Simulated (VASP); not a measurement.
# Sn4Pd (Ccce) in VASP: single point with PBEsol

Aim: the single point of Sn4Pd with PBEsol.

Everything below comes from runs of VASP 6.6.1. Logs are shortened: lines on timing, memory, paths and dates and some standing lists are left out, and cuts for length are marked.

## Step 1: The cell of the first run

Symmetry: Ccce, No. 68, orthorhombic system. Conventional cell: a = 6.386 Å, b = 11.298 Å, c = 6.336 Å, α = 90.00°, β = 90.00°, γ = 90.00°. Sn (site symmetry 1) has 2 Pd at 2.75 to 2.78 Å and 10 Sn at 2.98 to 3.66 Å within 3.7 Å. Pd (site symmetry 222) has 8 Sn at 2.75 to 2.78 Å within 3.6 Å.

## Step 2: Single point, PBEsol (22.85 Å³/atom)

INCAR

```
ALGO = Fast
EDIFF = 1E-6
ENCUT = 520
GGA = PS
ISIF = 2
ISMEAR = 0
LASPH = True
LCHARG = False
LREAL = False
LWAVE = False
NBANDS = 77
NELM = 60
PREC = Accurate
SIGMA = 0.1
```

KPOINTS

```
k-points
0
Gamma
  6 6 6
```

POSCAR

```
Sn4Pd
1.0
    3.1927830480     -5.6490554731      0.0000000000
    3.1927830480      5.6490554731      0.0000000000
    0.0000000000      0.0000000000      6.3356259612
Sn Pd
8 2
Direct
    0.9596410932      0.7060700020      0.8309698425
    0.0403589068      0.2939299980      0.8309698425
    0.7060700020      0.9596410932      0.1690301575
    0.2939299980      0.0403589068      0.1690301575
    0.5403589068      0.7939299980      0.6690301575
    0.4596410932      0.2060700020      0.6690301575
    0.7939299980      0.5403589068      0.3309698425
    0.2060700020      0.4596410932      0.3309698425
    0.5000000000      0.5000000000      0.0000000000
    0.0000000000      0.0000000000      0.5000000000
```

Potentials or basis: VASP PAW PBE potentials, release 64 (Sn_d, Pd).

Started as:

```bash
$ cat potpaw_PBE.64/Sn_d/POTCAR potpaw_PBE.64/Pd/POTCAR > POTCAR
$ mpirun -np 1 vasp_std > vasp.out
```

OUTCAR:

```text
EDIFF = 1E-6
   ENCUT = 520
   GGA = PS
   ISIF = 2
   ISMEAR = 0
   LASPH = True
   LREAL = False
   NELM = 60
   PREC = Accurate

 ion  position               nearest neighbor table
   1  0.960  0.706  0.831-  10 2.75   9 2.78   2 2.98   4 3.02   5 3.22   7 3.34   7 3.34   6 3.35
                             6 3.35   2 3.57   3 3.58   5 3.66
   2  0.040  0.294  0.831-  10 2.75   9 2.78   1 2.98   3 3.02   6 3.22   8 3.34   8 3.34   5 3.35
                             5 3.35   1 3.57   4 3.58   6 3.66
   3  0.706  0.960  0.169-  10 2.75   9 2.78   4 2.98   2 3.02   7 3.22   5 3.34   5 3.34   8 3.35
                             8 3.35   4 3.57   1 3.58   7 3.66
   4  0.294  0.040  0.169-  10 2.75   9 2.78   3 2.98   1 3.02   8 3.22   6 3.34   6 3.34   7 3.35
                             7 3.35   3 3.57   2 3.58   8 3.66
   5  0.540  0.794  0.669-   9 2.75  10 2.78   6 2.98   8 3.02   1 3.22   3 3.34   3 3.34   2 3.35
                             2 3.35   6 3.57   7 3.58   1 3.66
   6  0.460  0.206  0.669-   9 2.75  10 2.78   5 2.98   7 3.02   2 3.22   4 3.34   4 3.34   1 3.35
                             1 3.35   5 3.57   8 3.58   2 3.66
   7  0.794  0.540  0.331-   9 2.75  10 2.78   8 2.98   6 3.02   3 3.22   1 3.34   1 3.34   4 3.35
                             4 3.35   8 3.57   5 3.58   3 3.66
   8  0.206  0.460  0.331-   9 2.75  10 2.78   7 2.98   5 3.02   4 3.22   2 3.34   2 3.34   3 3.35
                             3 3.35   7 3.57   6 3.58   4 3.66
   9  0.500  0.500  0.000-   5 2.75   6 2.75   7 2.75   8 2.75   1 2.78   2 2.78   3 2.78   4 2.78

  10  0.000  0.000  0.500-   1 2.75   2 2.75   3 2.75   4 2.75   5 2.78   6 2.78   7 2.78   8 2.78

  LATTYP: Found a base centered orthorhombic cell.
 ALAT       =     6.3855660960
 B/A-ratio  =     1.7693201787
 C/A-ratio  =     0.9921792157

  Lattice vectors:

 A1 = (   3.1927830480,  -5.6490554731,   0.0000000000)
 A2 = (   3.1927830480,   5.6490554731,   0.0000000000)
 A3 = (   0.0000000000,   0.0000000000,   6.3356259612)

Analysis of symmetry for initial positions (statically):
=====================================================================
 Subroutine PRICEL returns:
 Original cell was already a primitive cell.

 Routine SETGRP: Setting up the symmetry group for a
 base centered orthorhombic supercell.

 Subroutine GETGRP returns: Found  8 space group operations
 (whereof  4 operations were pure point group operations)
 out of a pool of  8 trial point group operations.

The static configuration has the point symmetry D_2 .
 The point group associated with its full space group is D_2h.

Analysis of symmetry for dynamics (positions and initial velocities):
=====================================================================
 Subroutine PRICEL returns:
 Original cell was already a primitive cell.

 Routine SETGRP: Setting up the symmetry group for a
 base centered orthorhombic supercell.

 Subroutine GETGRP returns: Found  8 space group operations
 (whereof  4 operations were pure point group operations)
 out of a pool of  8 trial point group operations.

The dynamic configuration has the point symmetry D_2 .
 The point group associated with its full space group is D_2h.

 Subroutine INISYM returns: Found  8 space group operations
 (whereof  4 operations are pure point group operations),
 and found     1 'primitive' translations

----------------------------------------------------------------------------------------

                                     Primitive cell

  volume of cell :     228.5413

  direct lattice vectors                    reciprocal lattice vectors
     3.192783048 -5.649055473  0.000000000     0.156603187 -0.088510372  0.000000000
     3.192783048  5.649055473  0.000000000     0.156603187  0.088510372  0.000000000
     0.000000000  0.000000000  6.335625961     0.000000000  0.000000000  0.157837601

  length of vectors
     6.488889838  6.488889838  6.335625961     0.179885086  0.179885086  0.157837601

  position of ions in fractional coordinates (direct lattice)
     0.959641093  0.706070002  0.830969842
     0.040358907  0.293929998  0.830969842
     0.706070002  0.959641093  0.169030158
     0.293929998  0.040358907  0.169030158
     0.540358907  0.793929998  0.669030158
     0.459641093  0.206070002  0.669030158
     0.793929998  0.540358907  0.330969842
     0.206070002  0.459641093  0.330969842
     0.500000000  0.500000000  0.000000000
     0.000000000  0.000000000  0.500000000

  ion indices of the primitive-cell ions
   primitive index   ion index
                 1           1
                 2           2
                 3           3
                 4           4
                 5           5
                 6           6
                 7           7
                 8           8
                 9           9
                10          10

----------------------------------------------------------------------------------------

 KPOINTS: k-points

Automatic generation of k-mesh.
 Grid dimensions read from file:
 generate k-points for:    6    6    6

 Generating k-lattice:

  Cartesian coordinates                     Fractional coordinates (reciprocal lattice)
     0.026100531 -0.014751729  0.000000000     0.166666667 -0.000000000  0.000000000
     0.026100531  0.014751729  0.000000000    -0.000000000  0.166666667  0.000000000
     0.000000000  0.000000000  0.026306267     0.000000000  0.000000000  0.166666667

  Length of vectors
     0.029980848  0.029980848  0.026306267

  Shift w.r.t. Gamma in fractional coordinates (k-lattice)
     0.000000000  0.000000000  0.000000000

 Subroutine IBZKPT returns following result:
 ===========================================

 Found     52 irreducible k-points:

 Following reciprocal coordinates:
            Coordinates               Weight
  0.000000  0.000000  0.000000      1.000000
  0.166667  0.000000  0.000000      4.000000
  0.333333  0.000000  0.000000      4.000000
  0.500000 -0.000000  0.000000      2.000000
  0.166667  0.166667  0.000000      2.000000
  0.333333  0.166667  0.000000      4.000000
[... 16 lines left out ...]
  0.333333  0.333333  0.166667      4.000000
  0.500000  0.333333  0.166667      8.000000
 [... further k-points ...]
   k-points           NKPTS =     52   k-points in BZ     NKDIM =     52   number of bands    NBANDS=     77
   number of dos      NEDOS =    301   number of ions     NIONS =     10
   total plane-waves  NPLWV = 110592
   dimension x,y,z NGX =    48 NGY =   48 NGZ =   48
   dimension x,y,z NGXF=    96 NGYF=   96 NGZF=   96
   ions per type =               8   2
   NGX,Y,Z   is equivalent  to a cutoff of  12.30, 12.30, 12.60 a.u.
   NGXF,Y,Z  is equivalent  to a cutoff of  24.60, 24.60, 25.19 a.u.
 SYSTEM =  unknown system
   PREC   = accura    normal or accurate (medium, high low for compatibility)
   ISTART =      0    job   : 0-new  1-cont  2-samecut
   ICHARG =      2    charge: 1-file 2-atom 10-const
   ISPIN  =      1    spin polarized calculation?
   LNONCOLLINEAR =      F non collinear calculations
   LSORBIT =      F    spin-orbit coupling
   LASPH  =      T    aspherical Exc in radial PAW
   ENCUT  =  520.0 eV  38.22 Ry    6.18 a.u.  12.07 12.07 11.78*2*pi/ulx,y,z
   NELM   =     60;   NELMIN=  2; NELMDL= -5     # of ELM steps
   EDIFF  = 0.1E-05   stopping-criterion for ELM
   LREAL  =      F    real-space projection
   EDIFFG = 0.1E-04   stopping-criterion for IOM
   NSW    =      0    number of steps for IOM
   IBRION =     -1    ionic relax: 0-MD 1-quasi-New 2-CG
   NFREE  =      0    steps in history (QN), initial steepest desc. (CG)
   ISIF   =      2    stress and relaxation
   ISYM   =      2    0-nonsym 1-usesym 2-fastsym
   POTIM  = 0.5000    time-step for ionic-motion
   TEBEG  =    0.0;   TEEND  =   0.0 temperature during run
   PSTRESS=    0.0 pullay stress
   NELECT =     132.0000    total number of electrons
   NUPDOWN=      -1.0000    fix difference up-down
   EMIN   =  10.00;   EMAX   =-10.00  energy-range for DOS
   EFERMI =   0.00;   METHOD = LEGACY
   ISMEAR =     0;   SIGMA  =   0.10  broadening in eV -4-tet -1-fermi 0-gaus
   EFERMI_NEDOS =   21; number of points for ismear=-14 and -15
   IALGO  =     68    algorithm
   IMIX   =      4    mixing-type and parameters
     AMIX     =   0.40;   BMIX     =  1.00
     AMIX_MAG =   1.60;   BMIX_MAG =  1.00
  volume/ion in A,a.u.               =      22.85       154.23
  Fermi-wavevector in a.u.,A,eV,Ry     =   1.363362  2.576381 25.289914  1.858756
  Thomas-Fermi vector in A             =   2.489772
   LORBIT       =      0    0 simple, 1 ext, 2 COOP (PROOUT), +10 PAW based schemes
   GGA     = PS    functional components
   LHFCALC =     F    Hartree Fock is set to
   AEXX    =    0.0000 exact exchange contribution
   IVDW    =     0    specifies the selected vdW correction
   LEPSILON=     F    determine dielectric tensor
   LRPA    =     F    only Hartree local field effects (RPA)
 non-spin polarized calculation
 RMM-DIIS sequential band-by-band and
 Gauss-broadening in eV      SIGMA  =   0.10
  energy-cutoff  :      520.00
  volume of cell :      228.54
 maximum number of plane-waves:      6174
   NGX = 25   NGY = 25   NGZ = 23

 number of electron     131.9999987 magnetization

 Free energy of the ion-electron system (eV)
  ---------------------------------------------------
  ext. energy  EPLUGINS =         0.00000000
  ---------------------------------------------------
  free energy    TOTEN  =       -48.71976258 eV

  energy without entropy =      -48.70329506  energy(sigma->0) =      -48.71152882

 E-fermi :   9.1383     XC(G=0): -11.1795

 val. band max:        9.1353483457   @ k =  -0.1667   0.1667   0.1667
 cond. band min:       9.1427915071   @ k =   0.3333   0.3333   0.5000
 fundamental gap:      0.0074431615
 Fermi energy:         9.1382611263

 k-point     1 :       0.0000    0.0000    0.0000
  band No.  band energies     occupation
      1     -12.3973      2.00000
      2     -12.3965      2.00000
      3     -12.3735      2.00000
      4     -12.3407      2.00000
      5     -12.3258      2.00000
      6     -12.3257      2.00000
[... 69 lines left out ...]
     76      14.4092      0.00000
     77      14.4826      0.00000
[... 1838 lines left out ...]
     76      13.1880      0.00000
     77      13.3400      0.00000

 [... further k-points ...]

------------------------ aborting loop because EDIFF is reached ----------------------------------------

  FORCE on cell =-STRESS in cart. coord.  units (eV):
  Direction    XX          YY          ZZ          XY          YZ          ZX
  --------------------------------------------------------------------------------------
  -------------------------------------------------------------------------------------
  Total        3.1989229      3.1329437      3.1820333      0.0000000      0.0000000      0.0000000
  in kB       22.4258848     21.9633404     22.3074810      0.0000000      0.0000000      0.0000000
  external PRESSURE =      22.2322354 kB  Pullay stress =       0.0000000 kB

 VOLUME and BASIS-vectors are now :
 -----------------------------------------------------------------------------
  energy-cutoff  :      520.00
  volume of cell :      228.54
      direct lattice vectors                 reciprocal lattice vectors
     3.192783048 -5.649055473  0.000000000     0.156603187 -0.088510372  0.000000000
     3.192783048  5.649055473  0.000000000     0.156603187  0.088510372  0.000000000
     0.000000000  0.000000000  6.335625961     0.000000000  0.000000000  0.157837601

 POSITION                                       TOTAL-FORCE (eV/Angst)
 -----------------------------------------------------------------------------------
      5.31825     -1.43244      5.26471         0.006276      0.001713      0.000471
      1.06731      1.43244      5.26471        -0.006276     -0.001713      0.000471
      5.31825      1.43244      1.07091         0.006276     -0.001713     -0.000471
      1.06731     -1.43244      1.07091        -0.006276      0.001713     -0.000471
      4.26009      1.43244      4.23872        -0.006276     -0.001713     -0.000471
      2.12547     -1.43244      4.23872         0.006276      0.001713     -0.000471
      4.26009     -1.43244      2.09690        -0.006276      0.001713      0.000471
      2.12547      1.43244      2.09690         0.006276     -0.001713      0.000471
      3.19278      0.00000      0.00000         0.000000      0.000000      0.000000
      0.00000      0.00000      3.16781         0.000000      0.000000      0.000000
 -----------------------------------------------------------------------------------
    total drift:                                0.000000     -0.000000     -0.000000

  FREE ENERGIE OF THE ION-ELECTRON SYSTEM (eV)
  ---------------------------------------------------
  free  energy   TOTEN  =       -48.7197625833 eV

  energy  without entropy=      -48.7032950608  energy(sigma->0) =      -48.71152882
```

Wall time 9.9 min (1 thread of Intel Xeon 6975P-C (Granite Rapids), shared host); peak memory 0.76 GiB.

What came out:

| Item | Value |
| --- | --- |
| Free energy | -48.7198 eV |
| Pressure | 2.2 GPa |
| Largest force | 0.007 eV/Å |
| Band gap on the k mesh | zero (bands 66 and 67 overlap by 0.91 eV) |

Forces on the atoms (eV/Å):
```
Sn   0.006  0.002  0.000
Sn  -0.006 -0.002  0.000
Sn   0.006 -0.002  0.000
Sn  -0.006  0.002  0.000
Sn  -0.006 -0.002  0.000
Sn   0.006  0.002  0.000
Sn  -0.006  0.002  0.000
Sn   0.006 -0.002  0.000
Pd   0.000  0.000  0.000
Pd   0.000  0.000  0.000
```

Caveat: the PAW data sets were made with another functional, which shifts forces and pressure a little; spin-orbit coupling is left out, which moves the levels of the heavy elements.
